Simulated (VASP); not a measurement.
# CeO2 (Fm-3m) in VASP: further runs

The runs below take CeO2 through phonons, with PBE+D3(BJ)+U, PBE+U.

All numbers are computed with VASP 6.6.1; they aren't measurements. Logs are shortened: lines on timing, memory, paths and dates and some standing lists are left out, and cuts for length are marked.

## Step 1: The cell of the first run

The structure is cubic, space group Fm-3m (No. 225). Conventional cell: a = 5.447 Å, b = 5.447 Å, c = 5.447 Å, α = 90.00°, β = 90.00°, γ = 90.00°. Ce (site symmetry m-3m) has 8 O at 2.36 Å within 3.1 Å. Within 3.1 Å of O (site symmetry -43m) lie 4 Ce at 2.36 Å and 6 O at 2.72 Å.

## Step 2: Phonons, PBE+D3(BJ)+U

INCAR

```
SYSTEM = CeO2
PREC = Accurate
ENCUT = 520
EDIFF = 1E-8
ISMEAR = 0
SIGMA = 0.01
LREAL = .FALSE.
LASPH = .TRUE.
NELM = 150
ALGO = Normal
ISIF = 2
LWAVE = .FALSE.
LCHARG = .FALSE.
LMAXMIX = 6
LDAU = .TRUE.
LDAUTYPE = 2
LDAUL = 3 -1
LDAUU = 5 0
LDAUJ = 0 0
LDAUPRINT = 1
GGA = PE
IVDW = 12
NBANDS = 19
IBRION = 6
NFREE = 2
POTIM = 0.015
NSW = 1
```

KPOINTS

```
Automatic mesh
0
G
  8 8 8
  0 0 0
```

POSCAR

```
CeO2
1.0
    0.0000000000      2.7234003579      2.7234003579
    2.7234003579      0.0000000000      2.7234003579
    2.7234003579      2.7234003579      0.0000000000
Ce O
1 2
Direct
    0.0000000000      0.0000000000      0.0000000000
    0.2500000000      0.2500000000      0.2500000000
    0.7500000000      0.7500000000      0.7500000000
```

Potentials or basis: VASP PAW PBE potentials, release 64 (Ce, O).

Launch:

```bash
cat potpaw_PBE.64/Ce/POTCAR potpaw_PBE.64/O/POTCAR > POTCAR
mpirun -np 1 vasp_std > vasp.out
```

OUTCAR:

```text
SYSTEM = CeO2
   PREC = Accurate
   ENCUT = 520
   EDIFF = 1E-8
   ISMEAR = 0
   LREAL = .FALSE.
   LASPH = .TRUE.
   NELM = 150
   ISIF = 2
   GGA = PE
   IVDW = 12
   IBRION = 6
   NFREE = 2
   POTIM = 0.015
   NSW = 1
 IVDW          = 12

 ion  position               nearest neighbor table
   1  0.000  0.000  0.000-   3 2.36   3 2.36   3 2.36   2 2.36   2 2.36   2 2.36   3 2.36   2 2.36

   2  0.250  0.250  0.250-   1 2.36   1 2.36   1 2.36   1 2.36
   3  0.750  0.750  0.750-   1 2.36   1 2.36   1 2.36   1 2.36

  LATTYP: Found a face centered cubic cell.
 ALAT       =     5.4468007158

  Lattice vectors:

 A1 = (   0.0000000000,   2.7234003579,   2.7234003579)
 A2 = (   2.7234003579,   0.0000000000,   2.7234003579)
 A3 = (   2.7234003579,   2.7234003579,   0.0000000000)

Analysis of symmetry for initial positions (statically):
=====================================================================
 Subroutine PRICEL returns:
 Original cell was already a primitive cell.

 Routine SETGRP: Setting up the symmetry group for a
 face centered cubic supercell.

 Subroutine GETGRP returns: Found 48 space group operations
 (whereof 48 operations were pure point group operations)
 out of a pool of 48 trial point group operations.

The static configuration has the point symmetry O_h .

Analysis of symmetry for dynamics (positions and initial velocities):
=====================================================================
 Subroutine PRICEL returns:
 Original cell was already a primitive cell.

 Routine SETGRP: Setting up the symmetry group for a
 face centered cubic supercell.

 Subroutine GETGRP returns: Found 48 space group operations
 (whereof 48 operations were pure point group operations)
 out of a pool of 48 trial point group operations.

The dynamic configuration has the point symmetry O_h .

 Subroutine INISYM returns: Found 48 space group operations
 (whereof 48 operations are pure point group operations),
 and found     1 'primitive' translations

----------------------------------------------------------------------------------------

                                     Primitive cell

  volume of cell :      40.3984

  direct lattice vectors                    reciprocal lattice vectors
     0.000000000  2.723400358  2.723400358    -0.183594013  0.183594013  0.183594013
     2.723400358  0.000000000  2.723400358     0.183594013 -0.183594013  0.183594013
     2.723400358  2.723400358  0.000000000     0.183594013  0.183594013 -0.183594013

  length of vectors
     3.851469722  3.851469722  3.851469722     0.317994158  0.317994158  0.317994158

[... 139 lines left out ...]

 Edisp (eV)   -0.73409

 E8    (eV) :    -0.3394
[... 149 lines left out ...]
  FREE ENERGIE OF THE ION-ELECTRON SYSTEM (eV)
  ---------------------------------------------------
  free  energy   TOTEN  =       -25.0346967513 eV

  energy  without entropy=      -25.0346967513  energy(sigma->0) =      -25.03469675

atom =   1  type =  1  l = 3

 onsite density matrix

spin component  1

  0.0395 -0.0000  0.0103 -0.0004  0.0000  0.0001 -0.0000
 -0.0000  0.1394 -0.0000  0.0000  0.0010  0.0000 -0.0014
  0.0103 -0.0000  0.0342 -0.0002 -0.0000 -0.0001  0.0000
 -0.0004  0.0000 -0.0002  0.0475  0.0000  0.0000  0.0000
  0.0000  0.0010 -0.0000  0.0000  0.0342 -0.0000 -0.0103
  0.0001  0.0000 -0.0001  0.0000 -0.0000  0.0262  0.0000
 -0.0000 -0.0014  0.0000  0.0000 -0.0103  0.0000  0.0395

spin component  2

  0.0395 -0.0000  0.0103 -0.0004  0.0000  0.0001 -0.0000
 -0.0000  0.1394 -0.0000  0.0000  0.0010  0.0000 -0.0014
  0.0103 -0.0000  0.0342 -0.0002 -0.0000 -0.0001  0.0000
 -0.0004  0.0000 -0.0002  0.0475  0.0000  0.0000  0.0000
  0.0000  0.0010 -0.0000  0.0000  0.0342 -0.0000 -0.0103
  0.0001  0.0000 -0.0001  0.0000 -0.0000  0.0262  0.0000
 -0.0000 -0.0014  0.0000  0.0000 -0.0103  0.0000  0.0395

 occupancies and eigenvectors

  o =  0.0261  v = -0.4348 -0.0000  0.5576 -0.0023  0.0000  0.7071  0.0000  0.0000  0.0000  0.0000  0.0000  0.0000  0.0000  0.0000      0.0000  0.0000  0.0000  0.0000  0.0000  0.0000  0.0000  0.0000  0.0000  0.0000  0.0000  0.0000  0.0000  0.0000
  o =  0.0261  v =  0.0000  0.0000  0.0000  0.0000  0.0000  0.0000  0.0000 -0.4348 -0.0000  0.5576 -0.0023  0.0000  0.7071  0.0000      0.0000  0.0000  0.0000  0.0000  0.0000  0.0000  0.0000  0.0000  0.0000  0.0000  0.0000  0.0000  0.0000  0.0000
  o =  0.0262  v =  0.0000 -0.0000 -0.0000 -0.0000  0.7906  0.0000  0.6124  0.0000  0.0000  0.0000  0.0000  0.0000  0.0000  0.0000      0.0000  0.0000  0.0000  0.0000  0.0000  0.0000  0.0000  0.0000  0.0000  0.0000  0.0000  0.0000  0.0000  0.0000
  o =  0.0262  v =  0.0000  0.0000  0.0000  0.0000  0.0000  0.0000  0.0000  0.0000 -0.0000 -0.0000 -0.0000  0.7906  0.0000  0.6124      0.0000  0.0000  0.0000  0.0000  0.0000  0.0000  0.0000  0.0000  0.0000  0.0000  0.0000  0.0000  0.0000  0.0000
  o =  0.0264  v =  0.4318 -0.0000 -0.5599  0.0015 -0.0000  0.7071 -0.0000  0.0000  0.0000  0.0000  0.0000  0.0000  0.0000  0.0000      0.0000  0.0000  0.0000  0.0000  0.0000  0.0000  0.0000  0.0000  0.0000  0.0000  0.0000  0.0000  0.0000  0.0000
  o =  0.0264  v =  0.0000  0.0000  0.0000  0.0000  0.0000  0.0000  0.0000  0.4318 -0.0000 -0.5599  0.0015 -0.0000  0.7071 -0.0000      0.0000  0.0000  0.0000  0.0000  0.0000  0.0000  0.0000  0.0000  0.0000  0.0000  0.0000  0.0000  0.0000  0.0000
  o =  0.0470  v =  0.0000  0.0000  0.0000  0.0000  0.0000  0.0000  0.0000  0.5576  0.0000  0.4348  0.7071 -0.0000  0.0023  0.0000      0.0000  0.0000  0.0000  0.0000  0.0000  0.0000  0.0000  0.0000  0.0000  0.0000  0.0000  0.0000  0.0000  0.0000
  o =  0.0470  v =  0.5576  0.0000  0.4348  0.7071 -0.0000  0.0023  0.0000  0.0000  0.0000  0.0000  0.0000  0.0000  0.0000  0.0000      0.0000  0.0000  0.0000  0.0000  0.0000  0.0000  0.0000  0.0000  0.0000  0.0000  0.0000  0.0000  0.0000  0.0000
  o =  0.0474  v = -0.0000  0.0186 -0.0000  0.0000 -0.6123  0.0000  0.7904  0.0000  0.0000  0.0000  0.0000  0.0000  0.0000  0.0000      0.0000  0.0000  0.0000  0.0000  0.0000  0.0000  0.0000  0.0000  0.0000  0.0000  0.0000  0.0000  0.0000  0.0000
  o =  0.0474  v =  0.0000  0.0000  0.0000  0.0000  0.0000  0.0000  0.0000 -0.0000  0.0186 -0.0000  0.0000 -0.6123  0.0000  0.7904      0.0000  0.0000  0.0000  0.0000  0.0000  0.0000  0.0000  0.0000  0.0000  0.0000  0.0000  0.0000  0.0000  0.0000
  o =  0.0479  v =  0.0000  0.0000  0.0000  0.0000  0.0000  0.0000  0.0000 -0.5599  0.0000 -0.4318  0.7071  0.0000 -0.0015 -0.0000      0.0000  0.0000  0.0000  0.0000  0.0000  0.0000  0.0000  0.0000  0.0000  0.0000  0.0000  0.0000  0.0000  0.0000
  o =  0.0479  v = -0.5599  0.0000 -0.4318  0.7071  0.0000 -0.0015 -0.0000  0.0000  0.0000  0.0000  0.0000  0.0000  0.0000  0.0000      0.0000  0.0000  0.0000  0.0000  0.0000  0.0000  0.0000  0.0000  0.0000  0.0000  0.0000  0.0000  0.0000  0.0000
  o =  0.1394  v = -0.0000 -0.9998  0.0000  0.0000 -0.0114 -0.0000  0.0147  0.0000  0.0000  0.0000  0.0000  0.0000  0.0000  0.0000      0.0000  0.0000  0.0000  0.0000  0.0000  0.0000  0.0000  0.0000  0.0000  0.0000  0.0000  0.0000  0.0000  0.0000
  o =  0.1394  v =  0.0000  0.0000  0.0000  0.0000  0.0000  0.0000  0.0000 -0.0000 -0.9998  0.0000  0.0000 -0.0114 -0.0000  0.0147      0.0000  0.0000  0.0000  0.0000  0.0000  0.0000  0.0000  0.0000  0.0000  0.0000  0.0000  0.0000  0.0000  0.0000

--------------------------------------- Ionic step        5  -------------------------------------------

 number of electron      23.9999993 magnetization

 Free energy of the ion-electron system (eV)
  ---------------------------------------------------
  ext. energy  EPLUGINS =         0.00000000
  ---------------------------------------------------
  free energy    TOTEN  =       -24.30061076 eV

  energy without entropy =      -24.30061076  energy(sigma->0) =      -24.30061076

 E-fermi :   5.6041     XC(G=0): -11.2462

 val. band max:        5.4692343190   @ k =   0.0000  -0.2500   0.2500
 cond. band min:       7.8133823252   @ k =   0.5000   0.0000   0.0000
 fundamental gap:      2.3441480062
 Fermi energy:         5.6040892015

 k-point     1 :       0.0000    0.0000    0.0000
  band No.  band energies     occupation
      1     -28.0634      2.00000
      2     -10.9364      2.00000
      3     -10.0925      2.00000
      4     -10.0900      2.00000
      5     -10.0846      2.00000
      6      -9.8597      2.00000
[... 505 lines left out ...]
      6      -7.6579      2.00000
[... 11 lines left out ...]
     18       8.4650      0.00000
     19       8.4855      0.00000

 [... further k-points ...]

------------------------ aborting loop because EDIFF is reached ----------------------------------------

 Edisp (eV)   -0.73409

 E8    (eV) :    -0.3394
[... 26 lines left out ...]
  FREE ENERGIE OF THE ION-ELECTRON SYSTEM (eV)
  ---------------------------------------------------
  free  energy   TOTEN  =       -25.0346967305 eV

  energy  without entropy=      -25.0346967305  energy(sigma->0) =      -25.03469673

 INTERNAL STRAIN TENSORS FROM DISPLACED ATOMS
 ============================================

 INTERNAL STRAIN TENSOR FOR ION    1 for displacements in x,y,z  (eV/Angst):
          X           Y           Z          XY          YZ          ZX
  --------------------------------------------------------------------------------
  x     0.00000     0.00000     0.00000     0.00000     0.00000     0.00000
  y     0.00000     0.00000     0.00000     0.00000     0.00000     0.00000
  z     0.00000     0.00000     0.00000     0.00000     0.00000     0.00000

 INTERNAL STRAIN TENSOR FOR ION    3 for displacements in x,y,z  (eV/Angst):
          X           Y           Z          XY          YZ          ZX
  --------------------------------------------------------------------------------
  x    -0.00000     0.00000     0.00000     0.00000     3.42570     0.00000
  y    -0.00000     0.00000    -0.00000     0.00000     0.00000     3.42570
  z     0.00000     0.00000     0.00000     3.42570     0.00000     0.00000

 Eigenvectors and eigenvalues of the dynamical matrix
 ----------------------------------------------------

   1 f  =   13.604369 THz    85.478771 2PiTHz  453.792901 cm-1    56.263124 meV
             X         Y         Z           dx          dy          dz
      0.000000  0.000000  0.000000    -0.000000   -0.000000    0.000000
      1.361700  1.361700  1.361700    -0.045219   -0.705659   -0.000000
      4.085101  4.085101  4.085101     0.045219    0.705659    0.000000
[... 43 lines left out ...]
   9 f/i=    0.000853 THz     0.005357 2PiTHz    0.028438 cm-1     0.003526 meV
             X         Y         Z           dx          dy          dz
      0.000000  0.000000  0.000000     0.898793   -0.039020   -0.068198
      1.361700  1.361700  1.361700     0.303798   -0.013189   -0.023051
      4.085101  4.085101  4.085101     0.303798   -0.013189   -0.023051

 ELASTIC MODULI CONTR FROM IONIC RELAXATION (kBar)
 Direction    XX          YY          ZZ          XY          YZ          ZX
 --------------------------------------------------------------------------------
 XX          -0.0000      0.0000     -0.0000     -0.0000      0.0000      0.0000
 YY           0.0000     -0.0000     -0.0000     -0.0000     -0.0000     -0.0000
 ZZ          -0.0000     -0.0000     -0.0000     -0.0000     -0.0000      0.0000
 XY           0.0000     -0.0000     -0.0000    -76.8245     -0.0000     -0.0000
 YZ           0.0000     -0.0000     -0.0000     -0.0000    -76.8245     -0.0000
 ZX           0.0000     -0.0000      0.0000      0.0000     -0.0000    -76.8245
 --------------------------------------------------------------------------------
```

Run time: 1.9 min. Hardware: 1 thread of Intel Xeon 6975P-C (Granite Rapids), shared host; peak memory 0.27 GiB.

What came out:

```
Highest phonon frequency at Γ, LO-TO splitting left out : 454 cm⁻¹
Dispersion energy per atom                              : -0.245 eV
```

Phonon frequencies in cm⁻¹ (negative: imaginary):
```
              q point                    frequencies
(0.000, 0.000, 0.000)  0 0 0 296 296 296 454 454 454
```

Eigenvalues of the final occupation matrices:
| site | spin | trace | eigenvalues |
| --- | --- | --- | --- |
| site 1 f | 1 | 0.36 | 0.03 0.03 0.03 0.05 0.05 0.05 0.14 |
| site 1 f | 2 | 0.36 | 0.03 0.03 0.03 0.05 0.05 0.05 0.14 |

Caveat: the cell stands under pressure or tension, which shifts response properties; spin-orbit coupling is left out, which moves the levels of the heavy elements; the run has no spin polarisation. Spin polarisation is off, so any magnetic state and its effect on volume and gap are missing.

[end of part 1 of 2]
